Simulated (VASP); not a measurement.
SnF3, 8 atoms in the cell. Symmetry: Fm-3m, No. 225, cubic system. Conventional cell: a = 8.698 Å, b = 8.698 Å, c = 8.698 Å, α = 90.00°, β = 90.00°, γ = 90.00°. Sn (site symmetry m-3m) is surrounded by 6 F at 1.98 Å. Sn (site symmetry m-3m) has 6 F at 2.36 Å as nearest neighbours. F (site symmetry 4mm) is surrounded by 1 Sn at 1.98 Å. The cell comes from a database or a generator and needn't be the stable form of this composition.

- Program: VASP 6.6.1
- Task: relaxation of cell and atoms
- Functional: PBE
- Potentials or basis: VASP PAW PBE potentials, release 64 (Sn_d, F)
- Cutoff: 600 eV
- k mesh: 6 × 6 × 6
- Occupations: gaussian, width 0.02 eV
- Spin: no spin polarisation
- Dipole correction: no
- Further INCAR settings: ALGO = Fast; EDIFF = 1e-06; IBRION = 2; EDIFFG = -0.01; NSW = 100; ISIF = 3

Potentials or basis: VASP PAW PBE potentials, release 64 (Sn_d, F).

Launch:

```bash
$ cat potpaw_PBE.64/Sn_d/POTCAR potpaw_PBE.64/F/POTCAR > POTCAR
$ mpirun -np 1 vasp_std > vasp.out
```

Hardware: 1 thread of Intel(R) Xeon(R) Platinum 8488C (Sapphire Rapids) (shared host).

Question: Estimate the wall time of this run.

Answer: Wall time 9.3 min on 1 thread of Intel(R) Xeon(R) Platinum 8488C (Sapphire Rapids), with other jobs on the host, peak memory 0.44 GiB. Counts: scf iterations 58, k points 16, ion steps 6.
